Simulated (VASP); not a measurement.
# CdGa15N15 (a cell with a defect) in VASP: settings compared, part 3 of 3

VASP 6.6.1.

## Step 7: Single point, r2SCAN

The input, POSCAR:

```
CdGa15N15
1.0
    6.4372426918      0.0000000000      0.0000000000
   -3.2186213459      5.5748157015      0.0000000000
    0.0000000000      0.0000000000     10.4870679887
Ga N Cd
15 15 1
Direct
    0.3398794643      0.1684740211      0.2046532336
    0.1388745045      0.3519118927      0.5116091744
    0.3292647299      0.1626286308      0.7561812995
    0.1638599477      0.3385775694      0.9959530772
    0.3407698428      0.6689948910      0.2471440841
    0.1377768504      0.7838582911      0.5118501310
    0.3398372993      0.6675272022      0.7522803432
    0.1633333115      0.8282727383      0.9954823211
    0.8398238132      0.1640098543      0.2451809503
    0.8266374666      0.1604779799      0.7534751512
    0.6721070026      0.3385412715      0.9945572343
    0.8399592676      0.6762346541      0.2442606268
    0.6734691802      0.8409415782      0.5029859650
    0.8271225246      0.6638019131      0.7539073356
    0.6653319452      0.8351450789      0.9997165525
    0.1722198830      0.3385619388      0.1875358958
    0.3307560028      0.1668071932      0.9446279755
    0.1638567385      0.3301176607      0.6906992586
    0.3402589491      0.6687295082      0.4383961861
    0.1711604350      0.8307307960      0.1873680957
    0.3343946706      0.6686333541      0.9373797347
    0.1647919720      0.8305208831      0.6912653516
    0.8463368612      0.1580079085      0.4306758965
    0.6785444586      0.3398041295      0.1898723903
    0.8330475955      0.1668984982      0.9397855543
    0.6581777050      0.3278137731      0.7023508516
    0.8518080747      0.7043017554      0.4283301940
    0.6682399917      0.8345411908      0.1863286587
    0.8325438535      0.6703087777      0.9399834477
    0.6675464671      0.8327680718      0.6884303177
    0.6512400170      0.3327587826      0.4980793137
```

The input, INCAR.step1:

```
PREC = Accurate
ENCUT = 520
ISMEAR = -1
SIGMA = 0.01
LREAL = Auto
LASPH = True
NELM = 100
NELECT = 280.0
NBANDS = 162
GGA = PE
ALGO = Normal
EDIFF = 1E-4
LWAVE = True
LCHARG = False
```

The input, INCAR.step2:

```
PREC = Accurate
ENCUT = 520
EDIFF = 1E-7
ISMEAR = -1
SIGMA = 0.01
LREAL = Auto
LASPH = True
NELM = 100
ALGO = Normal
ISIF = 2
LWAVE = False
LCHARG = True
METAGGA = R2SCAN
LMIXTAU = True
LELF = True
LVHAR = True
NELECT = 280.0
NBANDS = 162
ISTART = 1
```

The input, KPOINTS:

```
Automatic mesh
0
Gamma
  1 1 1
  0.25 0.25 0.25
```

Potentials or basis: VASP PAW PBE potentials, release 64 (Ga_d, N, Cd).

On the command line:

```bash
> cat potpaw_PBE.64/Ga_d/POTCAR potpaw_PBE.64/N/POTCAR potpaw_PBE.64/Cd/POTCAR > POTCAR
> cp INCAR.step1 INCAR
> mpirun -np 1 vasp_std > vasp.out
> cp INCAR.step2 INCAR
> mpirun -np 1 vasp_std > vasp.out
```

OUTCAR:

```text
PREC = Accurate
   ENCUT = 520
   EDIFF = 1E-7
   ISMEAR = -1
   LREAL = Auto
   LASPH = True
   NELM = 100
   ISIF = 2
   METAGGA = R2SCAN
   NELECT = 280.0
   ISTART = 1

 ion  position               nearest neighbor table
   1  0.340  0.168  0.205-  16 1.89  20 1.89  24 1.89  11 2.88   8 2.90   4 2.92
   2  0.139  0.352  0.512-  23 1.86  18 1.90  19 1.95   6 2.78  31 3.08
[... 1196 lines left out ...]
  -------------------------------------------------------------------------------------
  Total      -24.2340839    -21.0334513    -15.3355035     -2.8088038     -1.2455520     -2.0824517
  in kB     -103.1698284    -89.5440310    -65.2866133    -11.9576958     -5.3025889     -8.8654551
  external PRESSURE =     -86.0001576 kB  Pullay stress =       0.0000000 kB

 VOLUME and BASIS-vectors are now :
 -----------------------------------------------------------------------------
  energy-cutoff  :      520.00
  volume of cell :      376.34
      direct lattice vectors                 reciprocal lattice vectors
     6.437242692  0.000000000  0.000000000     0.155346015  0.089689064  0.000000000
    -3.218621346  5.574815702  0.000000000     0.000000000  0.179378127  0.000000000
     0.000000000  0.000000000 10.487067989     0.000000000  0.000000000  0.095355537

 POSITION                                       TOTAL-FORCE (eV/Angst)
 -----------------------------------------------------------------------------------
      1.64563      0.93921      2.14621        -0.011299      0.011312     -0.141955
     -0.23870      1.96184      5.36528        -0.254277      0.077039      0.046523
      1.59612      0.90662      7.93012         0.010525      0.072240      0.068114
     -0.03495      1.88751     10.44463         0.041673     -0.027902     -0.050400
      0.04038      3.72952      2.59182        -0.045008      0.034245     -0.025320
     -1.63604      4.36987      5.36781        -0.040308     -0.119254      0.003825
[... 23 lines left out ...]
      1.61679      4.64253      7.21962        -0.009384     -0.034730      0.037335
      3.12117      1.85507      5.22339        -0.004500      0.048464     -0.058599
 -----------------------------------------------------------------------------------
    total drift:                                0.050832      0.032726     -0.007533

  FREE ENERGIE OF THE ION-ELECTRON SYSTEM (eV)
  ---------------------------------------------------
  free  energy   TOTEN  =      -358.9580355877 eV

  energy  without entropy=     -358.9580355877  energy(sigma->0) =     -358.95803559
```

OSZICAR.step1:

```text
N       E                     dE             d eps       ncg     rms          rms(c)
DAV:   1     0.487507549651E+04    0.48751E+04   -0.10730E+05  2040   0.316E+03
DAV:   2     0.111876160583E+04   -0.37563E+04   -0.35756E+04  1944   0.946E+02
DAV:   3    -0.366344451031E+02   -0.11554E+04   -0.10924E+04  2304   0.324E+02
DAV:   4    -0.203618098866E+03   -0.16698E+03   -0.16316E+03  2152   0.123E+02
DAV:   5    -0.223665462415E+03   -0.20047E+02   -0.19921E+02  3248   0.425E+01    0.304E+01
DAV:   6    -0.192473000727E+03    0.31192E+02   -0.12513E+02  3416   0.688E+01    0.123E+01
DAV:   7    -0.194134590115E+03   -0.16616E+01   -0.22959E+01  2256   0.164E+01    0.826E+00
DAV:   8    -0.193863392646E+03    0.27120E+00   -0.30272E+00  2800   0.186E+01    0.386E+00
DAV:   9    -0.193844761076E+03    0.18632E-01   -0.72844E-01  2536   0.787E+00    0.157E+00
DAV:  10    -0.193819365535E+03    0.25396E-01   -0.31881E-01  2432   0.455E+00    0.783E-01
DAV:  11    -0.193824535935E+03   -0.51704E-02   -0.11390E-01  2720   0.196E+00    0.443E-01
DAV:  12    -0.193826083835E+03   -0.15479E-02   -0.17847E-02  2856   0.136E+00    0.160E-01
DAV:  13    -0.193826453421E+03   -0.36959E-03   -0.10531E-02  2176   0.102E+00    0.118E-01
DAV:  14    -0.193826454229E+03   -0.80760E-06   -0.41929E-03  2696   0.585E-01    0.433E-02
DAV:  15    -0.193826605178E+03   -0.15095E-03   -0.16302E-03  1912   0.332E-01    0.341E-02
DAV:  16    -0.193826622534E+03   -0.17355E-04   -0.29570E-04  1664   0.295E-01
   1 F= -.19382662E+03 E0= -.19382662E+03  d E =-.128037E-11
```

It took 26 min on 1 thread of Intel Xeon 6975P-C (Granite Rapids), shared host; peak memory 0.64 GiB.

Results:

| Item | Value |
| --- | --- |
| Free energy | -358.9580 eV |
| Largest force | 0.284 eV/Å |

Forces in eV/Å, atoms in the order of the input:
```
Ga  -0.011  0.011 -0.142
Ga  -0.254  0.077  0.047
Ga   0.011  0.072  0.068
Ga   0.042 -0.028 -0.050
Ga  -0.045  0.034 -0.025
Ga  -0.040 -0.119  0.004
Ga  -0.038  0.042  0.042
Ga   0.067  0.005 -0.006
Ga  -0.013  0.037  0.060
Ga  -0.114  0.020  0.058
Ga   0.049 -0.061 -0.049
Ga  -0.034  0.048  0.019
Ga   0.098  0.006 -0.073
Ga  -0.081 -0.037  0.007
Ga   0.049  0.001  0.013
N   -0.053 -0.029  0.006
N    0.001 -0.010 -0.010
N    0.059  0.039 -0.052
N   -0.062  0.055  0.040
N    0.060  0.082 -0.071
N   -0.004 -0.027  0.006
N    0.004 -0.059 -0.137
N    0.242 -0.124 -0.082
N   -0.074 -0.093 -0.021
N    0.016 -0.002  0.018
N   -0.014  0.048  0.170
N    0.126 -0.014  0.206
N   -0.008  0.022 -0.018
N    0.037 -0.012 -0.004
N   -0.009 -0.035  0.037
Cd  -0.004  0.048 -0.059
```

Levels at points of the mesh, in eV from the Fermi level:
```tsv
k point	band 136	band 137	band 138	band 139	band 140	band 141	band 142	band 143	band 144	band 145
(0.25, 0.25, 0.25)	-0.99	-0.86	-0.66	-0.43	-0.24	1.46	3.66	4.10	4.28	4.54
```

Caveat: the k points lie up to 1.13 Å⁻¹ apart; the cell carries a net charge on a neutralising background, which shifts energy and pressure; the cell is charged against a uniform background, so pressure and absolute levels hang on convention; the PAW data sets were made with another functional, which shifts forces and pressure a little.
